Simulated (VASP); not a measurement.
## LuCd: equation of state with PBE

Crystal: LuCd.

```
CELL_PARAMETERS angstrom
3.64099 0.00000 0.00000
0.00000 3.64099 0.00000
0.00000 0.00000 3.64099
ATOMIC_POSITIONS crystal
Lu 0.50000 0.50000 0.50000
Cd 0.00000 0.00000 0.00000
```

The cell comes from a database or a generator and needn't be the stable form of this composition.

```json
{
 "Program": "VASP 6.6.1",
 "Task": "equation of state",
 "Functional": "PBE",
 "Potentials or basis": "VASP PAW PBE potentials, release 64 (Lu, Cd)",
 "Cutoff": "520 eV",
 "k mesh": "7 × 7 × 7",
 "Occupations": "fermi-dirac, width 0.05 eV",
 "Spin": "no spin polarisation"
}
```

- Equilibrium volume: 24.83 Å³/atom
- Bulk modulus: 62 GPa
- Pressure derivative of the bulk modulus: 4.5

Energy against volume, from the lowest point:
```tsv
volume (Å³/atom)	energy (meV/atom)
22.686	41.71
23.169	23.95
23.651	11.41
24.134	3.59
24.617	0.00
25.099	0.22
25.582	3.84
```

All runs of the series together: 110 s on 1 thread of Intel(R) Xeon(R) 6975P-C (Granite Rapids), with other jobs on the host.

Spin-orbit coupling is left out, which matters for the levels of Lu.
